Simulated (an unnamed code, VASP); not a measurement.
# Cross-check of Al61GaO93 (amorphous Al2O3) between VASP and the unnamed code

Aim: how closely do two programs agree when they are given the same cell, functional and k mesh? Of the first pair: The structure shown is the start of the unnamed-code relaxation below; VASP solves that cell, so the two are compared at the walk's first step.

Program: the unnamed code. Level of theory: plane waves, with VASP 6.6.1 beside it; RPBE. Results are calculated unless marked as measured.

**1. Starting point**

The cell holds 155 atoms: 61 Al, 1 Ga and 93 O. Its edges and angles: a = 11.819 Å, b = 11.819 Å, c = 11.819 Å, α = 90.0°, β = 90.0°, γ = 90.0°. It derives from Al2O3 (amorphous Al2O3). As first built, before any earlier steps moved the atoms or strained the cell (in the runner's words): 155 atoms (62 Al, 93 O) placed at random at 3.18 g/cm^3, melted at 5000 K for 10 ps at fixed volume with the Morse and Coulomb pair potential with partial charges (Pedone, Malavasi, Menziani, Cormack and Segre, J. Phys. Chem. B 110, 11780 (2006)). Quenched from 5000 K to 300 K at 20 K/ps and fixed volume, held 5 ps, then minimised at fixed cell. Nearest the centre at fractional (0.606, 0.643, 0.890): Ga62 at 0.00 Å, O78 at 1.77 Å, O85 at 1.78 Å, O146 at 1.79 Å, O97 at 1.82 Å, O96 at 2.47 Å, Al43 at 2.84 Å, Al24 at 2.97 Å.

**2. The unnamed code: relaxation, RPBE**

The unnamed code runs on its default PAW (the set named soft_2) files.

The two programs are compared at the cell with which this relaxation starts, whose forces are those of its first step.

Input file input.yaml:

```yaml
crystal:
  lattice:
    - [11.8191, 0.0, 0.0]
    - [0.0, 11.8191, 0.0]
    - [0.0, 0.0, 11.8191]
  atoms:
    - { symbol: Al, position: [0.68313, 0.31262, 0.47211] }
    - { symbol: Al, position: [0.21087, 0.26019, 0.51358] }
[... 2 atom lines left out ...]
    - { symbol: Al, position: [0.43944, 0.62277, 0.19137] }
[... 4 atom lines left out ...]
    - { symbol: Al, position: [0.82899, 0.76178, 0.83904] }
    - { symbol: Al, position: [0.82469, 0.81596, 0.09614] }
[... 3 atom lines left out ...]
    - { symbol: Al, position: [0.43693, 0.58381, 0.69356] }
    - { symbol: Al, position: [0.80097, 0.35783, 0.04527] }
[... 2 atom lines left out ...]
    - { symbol: Al, position: [0.93526, 0.58702, 0.98767] }
[... 1 atom line left out ...]
    - { symbol: Al, position: [0.69397, 0.67384, 0.62546] }
[... 2 atom lines left out ...]
    - { symbol: Al, position: [0.5351, 0.4353, 0.01337] }
[... 3 atom lines left out ...]
    - { symbol: Al, position: [0.57434, 0.82428, 0.06453] }
[... 4 atom lines left out ...]
    - { symbol: Al, position: [0.70813, 0.58365, 0.14703] }
[... 1 atom line left out ...]
    - { symbol: Al, position: [0.91912, 0.57112, 0.71355] }
    - { symbol: Al, position: [0.73574, 0.43896, 0.81718] }
[... 1 atom line left out ...]
    - { symbol: Al, position: [0.01058, 0.38334, 0.84836] }
[... 4 atom lines left out ...]
    - { symbol: Al, position: [0.05006, 0.01741, 0.87505] }
[... 2 atom lines left out ...]
    - { symbol: Al, position: [0.54522, 0.07243, 0.0358] }
[... 9 atom lines left out ...]
    - { symbol: Al, position: [0.29468, 0.6186, 0.39058] }
[... 5 atom lines left out ...]
    - { symbol: Al, position: [0.50171, 0.9463, 0.61511] }
[... 8 atom lines left out ...]
    - { symbol: O, position: [0.72533, 0.81266, 0.59344] }
[... 4 atom lines left out ...]
    - { symbol: O, position: [0.74788, 0.31508, 0.90824] }
[... 1 atom line left out ...]
    - { symbol: O, position: [0.64085, 0.67302, 0.03291], spin: 0.6 }
[... 3 atom lines left out ...]
    - { symbol: O, position: [0.84145, 0.50802, 0.07999] }
    - { symbol: O, position: [0.57741, 0.56268, 0.22809] }
    - { symbol: O, position: [0.27445, 0.50344, 0.83017] }
    - { symbol: O, position: [0.69879, 0.69278, 0.78275], spin: 0.6 }
[... 1 atom line left out ...]
    - { symbol: O, position: [0.87643, 0.72786, 0.98258] }
[... 1 atom line left out ...]
    - { symbol: O, position: [0.43335, 0.43196, 0.70032] }
[... 1 atom line left out ...]
    - { symbol: O, position: [0.84028, 0.54302, 0.85221] }
[... 4 atom lines left out ...]
    - { symbol: O, position: [0.56298, 0.84591, 0.9068] }
    - { symbol: O, position: [0.4662, 0.65683, 0.82808], spin: 0.6 }
[... 3 atom lines left out ...]
    - { symbol: O, position: [0.32718, 0.86268, 0.92724] }
[... 1 atom line left out ...]
    - { symbol: O, position: [0.55315, 0.6159, 0.59924] }
[... 5 atom lines left out ...]
    - { symbol: O, position: [0.65521, 0.40558, 0.1048] }
    - { symbol: O, position: [0.22868, 0.64452, 0.98003] }
[... 4 atom lines left out ...]
    - { symbol: O, position: [0.41594, 0.35602, 0.95954] }
[... 2 atom lines left out ...]
    - { symbol: O, position: [0.41513, 0.85942, 0.70819] }
    - { symbol: O, position: [0.70226, 0.89623, 0.0883] }
    - { symbol: O, position: [0.43229, 0.53687, 0.06136] }
[... 8 atom lines left out ...]
    - { symbol: O, position: [0.44763, 0.75683, 0.12387] }
[... 2 atom lines left out ...]
    - { symbol: O, position: [0.80298, 0.9041, 0.85096] }
[... 2 atom lines left out ...]
    - { symbol: O, position: [0.68514, 0.4002, 0.68472] }
[... 6 atom lines left out ...]
    - { symbol: O, position: [0.31675, 0.6467, 0.63738] }
[... 3 atom lines left out ...]
    - { symbol: O, position: [0.61058, 0.49155, 0.89248], spin: 0.6 }
[... 2 atom lines left out ...]
    - { symbol: O, position: [0.9403, 0.72198, 0.74966] }
[... 2 atom lines left out ...]
    - { symbol: O, position: [0.81872, 0.58689, 0.59538] }
[... 1 atom line left out ...]
    - { symbol: O, position: [0.77715, 0.7134, 0.20531] }
    - { symbol: O, position: [0.94375, 0.89019, 0.16103] }
magnetization:
  spin_polarized: true
kpoints:
  mp_grid: { grid: [1, 1, 1] }
hamiltonian:
  xc: rpbe
scf:
  occupations: { method: fermi_dirac, width: 0.025 }
  lower_state_search: "off"
output:
  forces: true
  eigenvalues: true
relax:
  f_tol: 0.05
  max_steps: 90
```

On the command line:

```sh
> dft run input.yaml --threads 4 --pin off --max-ram 8192MiB --backend cpu --events-out ev --progress --plain --runs-dir out
```

Numbers of over 12 decimals in the logs are rounded to 6 here.

The log of the run:

```text
Engine: dft, x86_64-unknown-linux-gnu
Pseudopotentials: kind: paw
Pseudopotential: Al, paw, valence charge 3, recommended cutoff 420 eV (normal), Al.paw
Pseudopotential: Ga, paw, valence charge 13, recommended cutoff 420 eV (normal), Ga.paw
Pseudopotential: O, paw, valence charge 6, recommended cutoff 420 eV (normal), O.paw
Functional definition: RPBE
  parameter kappa = 0.804
  parameter beta = 0.066725
  exchange = rpbe_x(kappa = kappa, mu = beta*pi^2/3)
  correlation = pbe_c(beta = beta)
Crystal: 155 atoms, lattice volume = 1651.023 Å³
Basis set: ecut = 420 eV, 32423 PW (Γ), exchange–correlation on 160×160×160 points (8 copies of the dense FFT grid, shifted against one another)
Bands: 534, of which v1, the nominal top of the filled ones, is band 377 counted from 1 (376 counted from 0)
Symmetry: 1 space group operations
Space group: P1 (ITA 1), of the structure as read, at distance tolerance 1.2e-4 Å
Magnetic group: BNS 1.1 (UNI 1), of the structure as read, at distance tolerance 1.2e-4 Å
k-points: 1
Non-local potential: Al, projectors of the file, l = 0: 2, l = 1: 2, l = 2: 1
Non-local potential: Ga, projectors of the file, l = 0: 2, l = 1: 2, l = 2: 3, l = 3: 1
Non-local potential: O, projectors of the file, l = 0: 2, l = 1: 2, l = 2: 1
PAW form: soft (Blöchl's): semilocal exchange-correlation on the pseudo side does not see the compensation charge
PAW frozen core: Al, regenerated for the run's functional, and the local potential with it (the file was generated under x = pbe(κ = 0.804, μ = 0.219515), c = pbe(β = 0.066725))
PAW frozen core: Ga, regenerated for the run's functional, and the local potential with it (the file was generated under x = pbe(κ = 0.804, μ = 0.219515), c = pbe(β = 0.066725))
PAW frozen core: O, regenerated for the run's functional, and the local potential with it (the file was generated under x = pbe(κ = 0.804, μ = 0.219515), c = pbe(β = 0.066725))
PAW one-centre angular grid: Al, 110 points (default); XC on 64 Gauss nodes
PAW one-centre angular grid: Ga, 590 points (default); XC on 64 Gauss nodes
PAW one-centre angular grid: O, 110 points (default); XC on 64 Gauss nodes
Initial density: superposition of atomic densities (chi_scale 0.1, normalization cell, long waves kept (reshape's long-wave potential 0.42 eV rms))
Starting moments: Σ|m| = 3 μB on 5 of 155 sites
Initial wavefunctions: pseudopotential atomic-orbital guess
Functional: x = rpbe, c = pbe(β = 0.066725)
SCF iter   1: F=—  HF=-89969.330598 eV  |F-HF|=—  |Δ(HF+E_count)|=         —  Δρ=6.76e-2 (↑6.26e-2 ↓6.76e-2)  dr2=2.84e2  dr2_m=1.79e0  M=0.000 μB ∫|m|=0.439 μB  β_m=0.30  ethr=3.10e-3  ⟨swp⟩=6.0  Hψ=4587  notcnv=0  defer=98
preconditioner: auto → Resta (q_TF=auto, 2.394 Å⁻¹)  ε∞=3.1  [insulator: Δε(μ)=4.773 eV  Ē_g=17.176 eV  σ=0.025 eV  W_gap=1.00  n_scr=388 (ndim 8)  ℏωp=25.1 eV  f_vac=0.003  D(μ)=0.00/eV (n_scr^D=0)  ε∞_Penn≈3.1]
spin=Collinear: Resta preconditioning applied to the charge; magnetization (m = ρ↑ − ρ↓) channel mixes plain (no charge-response kernel on spin).
SCF iter   2: F=—  HF=-89907.221561 eV  |F-HF|=—  |Δ(HF+E_count)|=    6.21e1  Δρ=3.25e-2 (↑2.88e-2 ↓3.25e-2)  dr2=6.71e1  dr2_m=9.11e-1  M=0.000 μB ∫|m|=0.356 μB  β_m=0.30  ethr=3.10e-3  ⟨swp⟩=2.0  Hψ=1998  notcnv=0  defer=300
SCF iter   3: F=—  HF=-89893.148572 eV  |F-HF|=—  |Δ(HF+E_count)|=    1.41e1  Δρ=1.80e-2 (↑1.75e-2 ↓1.80e-2)  dr2=1.03e1  dr2_m=4.72e-1  M=0.000 μB ∫|m|=0.293 μB  β_m=0.30  ethr=3.10e-3  ⟨swp⟩=3.0  Hψ=1547  notcnv=0  defer=300
SCF iter   4: F=—  HF=-89893.259707 eV  |F-HF|=—  |Δ(HF+E_count)|=   1.11e-1  Δρ=5.45e-3 (↑5.45e-3 ↓4.14e-3)  dr2=3.25e-1  dr2_m=2.44e-1  M=0.000 μB ∫|m|=0.235 μB  β_m=0.30  ethr=1.37e-3  ⟨swp⟩=2.0  Hψ=1812  notcnv=0  defer=300
SCF iter   5: F=—  HF=-89893.499980 eV  |F-HF|=—  |Δ(HF+E_count)|=   2.40e-1  Δρ=3.76e-3 (↑3.76e-3 ↓2.96e-3)  dr2=1.26e-1  dr2_m=1.30e-1  M=0.000 μB ∫|m|=0.186 μB  β_m=0.30  ethr=4.32e-5  ⟨swp⟩=2.0  Hψ=1350  notcnv=0  defer=300
SCF iter   6: F=—  HF=-89893.666153 eV  |F-HF|=—  |Δ(HF+E_count)|=   1.66e-1  Δρ=2.33e-3 (↑2.33e-3 ↓2.22e-3)  dr2=2.48e-2  dr2_m=6.97e-2  M=0.000 μB ∫|m|=0.148 μB  β_m=0.30  ethr=1.67e-5  ⟨swp⟩=3.0  Hψ=1376  notcnv=0  defer=300
SCF iter   7: F=—  HF=-89893.720966 eV  |F-HF|=—  |Δ(HF+E_count)|=   5.48e-2  Δρ=1.62e-3 (↑1.57e-3 ↓1.62e-3)  dr2=3.69e-3  dr2_m=3.79e-2  M=0.000 μB ∫|m|=0.117 μB  β_m=0.30  ethr=3.28e-6  ⟨swp⟩=2.0  Hψ=1836  notcnv=0  defer=300
Mixer restart at iter 7: flushing history
spin-set hold released at iteration 7 (site moments contracting): the magnetisation degrees of freedom join the quasi-Newton model from the next iteration; the mixer history was flushed
[...]
- { symbol: Al, position: [0.856609, 0.852490, 0.541571] }
    - { symbol: Al, position: [0.693020, 0.190785, 0.844198] }
    - { symbol: Al, position: [0.153423, 0.595289, 0.811720] }
    - { symbol: Al, position: [0.475439, 0.205482, 0.232416] }
    - { symbol: Al, position: [0.176079, 0.629806, 0.124787] }
    - { symbol: Al, position: [0.717541, 0.767703, 0.336831] }
    - { symbol: Al, position: [0.101548, 0.078138, 0.370610] }
    - { symbol: Al, position: [0.294748, 0.618869, 0.390587] }
    - { symbol: Al, position: [0.309070, 0.495081, 0.981251] }
    - { symbol: Al, position: [0.215877, 0.125920, 0.158252] }
    - { symbol: Al, position: [0.455364, 0.828354, 0.363696] }
    - { symbol: Al, position: [0.191396, 0.787706, 0.944849] }
    - { symbol: Al, position: [0.624303, 0.017296, 0.365450] }
    - { symbol: Al, position: [0.501730, 0.946330, 0.615143] }
    - { symbol: O, position: [0.621899, 0.452141, 0.430317] }
    - { symbol: O, position: [0.348780, 0.248998, 0.454463] }
    - { symbol: O, position: [0.608103, 0.992067, 0.717693] }
    - { symbol: O, position: [0.843567, 0.000686102, 0.577503] }
    - { symbol: O, position: [0.230799, 0.398136, 0.319867] }
    - { symbol: O, position: [0.906221, 0.217318, 0.347191] }
    - { symbol: O, position: [0.743445, 0.180802, 0.520223] }
    - { symbol: O, position: [0.231549, 0.389569, 0.592292] }
    - { symbol: O, position: [0.725181, 0.814148, 0.588931] }
    - { symbol: O, position: [0.456294, 0.680347, 0.350699] }
    - { symbol: O, position: [0.268692, 0.761488, 0.444672] }
    - { symbol: O, position: [0.973559, 0.013700, 0.401103] }
    - { symbol: O, position: [0.684569, 0.654466, 0.428563] }
    - { symbol: O, position: [0.750243, 0.313035, 0.908272] }
    - { symbol: O, position: [0.180736, 0.150114, 0.616424] }
    - { symbol: O, position: [0.642429, 0.674626, 0.038420] }
    - { symbol: O, position: [0.781891, 0.131874, 0.740409] }
    - { symbol: O, position: [0.00720593, 0.955454, 0.735746] }
    - { symbol: O, position: [0.139213, 0.333584, 0.794623] }
    - { symbol: O, position: [0.841359, 0.507926, 0.080285] }
    - { symbol: O, position: [0.577024, 0.561619, 0.229783] }
    - { symbol: O, position: [0.273348, 0.502665, 0.830347] }
    - { symbol: O, position: [0.701298, 0.699369, 0.777831] }
    - { symbol: O, position: [0.284092, 0.622844, 0.235497] }
[...]
- { symbol: O, position: [0.997061, 0.786803, 0.551535] }
    - { symbol: O, position: [0.941238, 0.722916, 0.749652] }
    - { symbol: O, position: [0.018181, 0.071030, 0.021380] }
    - { symbol: O, position: [0.343873, 0.892611, 0.279579] }
    - { symbol: O, position: [0.819222, 0.587301, 0.594879] }
    - { symbol: O, position: [0.576089, 0.177918, 0.129267] }
    - { symbol: O, position: [0.778308, 0.712958, 0.206799] }
    - { symbol: O, position: [0.943868, 0.890086, 0.160537] }
```

Wall time 2.7 min (4 threads of Intel Xeon 6975P-C (Granite Rapids), shared host); peak memory 4.4 GiB.

In the SCF lines HF is the Harris–Foulkes energy and dr2 the Hartree energy of the density residual, in eV; the loop may stop once dr2 is under the threshold and the program's other checks hold. Hψ counts applications of the Hamiltonian.

**3. VASP: single point, RPBE, start cell, pair 1**

The same cell, functional, mesh and smearing now go to VASP, with its own data sets.

Lines of VASP's logs that name or quote its potential files are left out.

Input file INCAR:

```
SYSTEM = Al61GaO93
PREC = Accurate
ENCUT = 520
EDIFF = 1E-06
NELM = 200
ISMEAR = -1
SIGMA = 0.025
LREAL = Auto
ALGO = Normal
GGA = RP
NBANDS = 485
ISPIN = 2
MAGMOM = 0 -0 0 0 -0 -0 0 0 0 0 0 0 0 0 -0 0 -0 0 0 0 0 -0 -0 0 -0 -0 -0 0 -0 -0 -0 -0 -0 -0 0 0 0 -0 0 -0 -0 0 -0 0 -0 0 -0 -0 0 -0 0 0 0 -0 0 -0 0 -0 -0 0 0 0 0 -0 -0 -0 0 0 -0 0 0 -0 -0 0 0 -0 0 -0 0 0 0 -0 -0 0 -0 -0 -0 0 0 0 -0 -0 -0 0 -0 0 0 -0 0 0 0 0 0 -0 0 -0 0 0 -0 -0 -0 -0 0 -0 -0 0 -0 0 0 0 0 -0 0 0 -0 -0 -0 0 0 -0 -0 -0 0 -0 0 -0 0 0 -0 -0 0 0 0 0 -0 -0 -0 0 -0 -0 -0 -0 -0 -0 0
LORBIT = 11
LWAVE = .FALSE.
LCHARG = .FALSE.
ISIF = 2
LASPH = .TRUE.
GGA_COMPAT = .FALSE.
```

Input file POSCAR:

```
Al61GaO93
1.0
   11.8191000000      0.0000000000      0.0000000000
    0.0000000000     11.8191000000      0.0000000000
    0.0000000000      0.0000000000     11.8191000000
Al Ga O
61 1 93
Direct
    0.6831315413      0.3126210964      0.4721087054
    0.2108705401      0.2601890161      0.5135839446
[... 2 atom lines left out ...]
    0.4394412434      0.6227716154      0.1913682091
[... 4 atom lines left out ...]
    0.8289886709      0.7617838922      0.8390401976
    0.8246905433      0.8159589140      0.0961409921
[... 3 atom lines left out ...]
    0.4369283617      0.5838092579      0.6935638077
    0.8009662326      0.3578275842      0.0452741749
[... 2 atom lines left out ...]
    0.9352573377      0.5870159318      0.9876724962
[... 1 atom line left out ...]
    0.6939699300      0.6738414939      0.6254621756
[... 2 atom lines left out ...]
    0.5350999653      0.4353038725      0.0133681922
[... 3 atom lines left out ...]
    0.5743415319      0.8242759601      0.0645311403
[... 4 atom lines left out ...]
    0.7081334450      0.5836485012      0.1470331920
[... 1 atom line left out ...]
    0.9191224374      0.5711179362      0.7135484089
    0.7357413001      0.4389589732      0.8171772808
[... 1 atom line left out ...]
    0.6655836739      0.9478132853      0.8505893004
[... 4 atom lines left out ...]
    0.4356084643      0.8033860446      0.8393786329
[... 2 atom lines left out ...]
    0.5508964304      0.3423610935      0.6771327766
[... 9 atom lines left out ...]
    0.3088813869      0.4959514684      0.9813522180
[... 5 atom lines left out ...]
    0.6063575061      0.6426039208      0.8899662411
[... 8 atom lines left out ...]
    0.7253259554      0.8126591703      0.5934377406
[... 4 atom lines left out ...]
    0.7478826645      0.3150832128      0.9082417443
[... 1 atom line left out ...]
    0.6408525184      0.6730207884      0.0329128275
[... 3 atom lines left out ...]
    0.8414515488      0.5080166849      0.0799891701
    0.5774128318      0.5626824377      0.2280884331
    0.2744540616      0.5034393482      0.8301731942
    0.6987926323      0.6927769458      0.7827499556
[... 1 atom line left out ...]
    0.8764288313      0.7278557589      0.9825790458
[... 1 atom line left out ...]
    0.4333494090      0.4319618245      0.7003240517
[... 1 atom line left out ...]
    0.8402839472      0.5430193500      0.8522137895
[... 4 atom lines left out ...]
    0.5629785686      0.8459104331      0.9068033945
    0.4662030104      0.6568266619      0.8280833566
[... 3 atom lines left out ...]
    0.3271822728      0.8626798995      0.9272364224
[... 1 atom line left out ...]
    0.5531470247      0.6159013800      0.5992419051
[... 5 atom lines left out ...]
    0.6552106336      0.4055807972      0.1047964735
    0.2286806948      0.6445160799      0.9800323206
[... 4 atom lines left out ...]
    0.4159369157      0.3560169556      0.9595400665
[... 2 atom lines left out ...]
    0.4151331320      0.8594224603      0.7081926712
    0.7022615935      0.8962272931      0.0882977553
    0.4322917989      0.5368682895      0.0613583099
[... 8 atom lines left out ...]
    0.4476313763      0.7568258158      0.1238672995
[... 2 atom lines left out ...]
    0.8029799223      0.9040959125      0.8509615791
[... 2 atom lines left out ...]
    0.6851367701      0.4001996768      0.6847221870
[... 6 atom lines left out ...]
    0.3167500063      0.6466989872      0.6373835571
[... 3 atom lines left out ...]
    0.6105794857      0.4915518102      0.8924791228
[... 2 atom lines left out ...]
    0.9403000228      0.7219839074      0.7496594495
[... 2 atom lines left out ...]
    0.8187171612      0.5868890186      0.5953837433
[... 1 atom line left out ...]
    0.7771488523      0.7133961131      0.2053117412
    0.9437520623      0.8901862240      0.1610274894
```

Input file KPOINTS:

```
Automatic mesh
0
Gamma
1 1 1
0 0 0
```

PAW data sets: Al, Ga_d and O (PBE family, release 64).

On the command line:

```sh
> export OMP_NUM_THREADS=3
> mpirun -np 1 vasp_gam
```

The log of the run:

```text
[banner, memory and clock lines left out]
running    1 mpi-ranks, on    1 nodes
[...]
Offloading initialized ...    1 GPUs detected
[...]
|                                                                             |
|               ----> ADVICE to this user running VASP <----                  |
|                                                                             |
|     You enforced a specific xc type in the INCAR file but a different       |
|     [... a line on the potential file left out ...]
|     I HOPE YOU KNOW WHAT YOU ARE DOING!                                     |
|                                                                             |

 LDA part: xc-table for (Slater+PW92), standard interpolation
 POSCAR, INCAR and KPOINTS ok, starting setup
[...]
entering main loop
       N       E                     dE             d eps       ncg     rms          rms(c)
DAV:   1     0.785839831594E+04    0.78584E+04   -0.41987E+05  1940   0.159E+03
DAV:   2    -0.432153324547E+03   -0.82906E+04   -0.79066E+04  2524   0.404E+02
DAV:   3    -0.120964988986E+04   -0.77750E+03   -0.76884E+03  2299   0.140E+02
DAV:   4    -0.123676559329E+04   -0.27116E+02   -0.26976E+02  2392   0.285E+01
[...]
DAV:  17    -0.108151433341E+04   -0.30114E-05   -0.40955E-05  2392   0.185E-02    0.155E-02
DAV:  18    -0.108151433266E+04    0.74881E-06   -0.49229E-05  2264   0.146E-02    0.757E-03
DAV:  19    -0.108151433334E+04   -0.67821E-06   -0.80653E-06  2288   0.505E-03
   1 F= -.10815143E+04 E0= -.10815143E+04  d E =-.448371E-11  mag=     0.0000
```

Parts of OUTCAR (step 3):

```text
 magnetization (x)
# of ion       s       p       d       tot
------------------------------------------
    1        0.000   0.000   0.000   0.000
    2        0.000   0.000   0.000   0.000
    3        0.000   0.000   0.000   0.000
    4        0.000   0.000   0.000   0.000
    5       -0.000   0.000   0.000   0.000
    6        0.000   0.000   0.000   0.000
[...]
153        0.000   0.000   0.000   0.000
  154       -0.000   0.000   0.000   0.000
  155        0.000  -0.000   0.000  -0.000
--------------------------------------------------
tot          0.000  -0.000   0.000  -0.000
```

The run ends at a pressure of 5.61 GPa, with forces up to 2.1 eV/Å.

**4. Differences**

Known differences besides the potentials themselves: the cutoff is 420 eV in the unnamed code and 520 eV in VASP (PREC = Accurate, projectors in real space); the unnamed code makes its cores anew for this functional, VASP keeps those of its PBE data sets. Total energies have different zeros and are not compared.

Forces on 9 of the 155 atoms, those with the largest forces and the largest differences (eV/Å; atoms numbered as in POSCAR):

```tsv
atom	unnamed code x, y, z	VASP x, y, z
Al11	-0.007, 0.014, -0.010	0.026, 0.011, -0.003
Al28	-0.033, 0.042, -0.047	-0.049, 0.047, -0.053
Ga62	-0.035, 0.498, 0.242	-0.008, 0.476, 0.251
O78	0.454, 0.462, 1.896	0.449, 0.458, 1.878
O85	1.263, 0.748, -1.481	1.267, 0.742, -1.466
O96	-0.064, 0.356, 0.019	-0.065, 0.369, 0.019
O97	-1.633, 0.162, -0.755	-1.636, 0.181, -0.781
O99	0.010, 0.006, 0.003	-0.022, 0.000, -0.014
O146	0.054, -2.133, 0.042	0.070, -2.132, 0.054
```

The forces differ by 11 meV/Å r.m.s., which is 5.7 % of the r.m.s. force of 0.189 eV/Å (both taken over all components). Moments aren't recorded for both runs of this pair, so they may hold unlike magnetic states.

(Continued in part 2 of 2.)

[Lines on the potential files, build, host, timing and source positions are cut from VASP's logs without a mark.]

[Logs are printed without paths, hosts, clocks, repeated set-up lines and the standing remarks that a program may print on its own settings, such as how far it seeks lower states.]

[Hosts, paths, dates, database ids (printed as entryN), source tags and the programs' standing remarks are cut or masked in the printed files.]

[VASP runs that did not converge can be left out without a line of their own.]
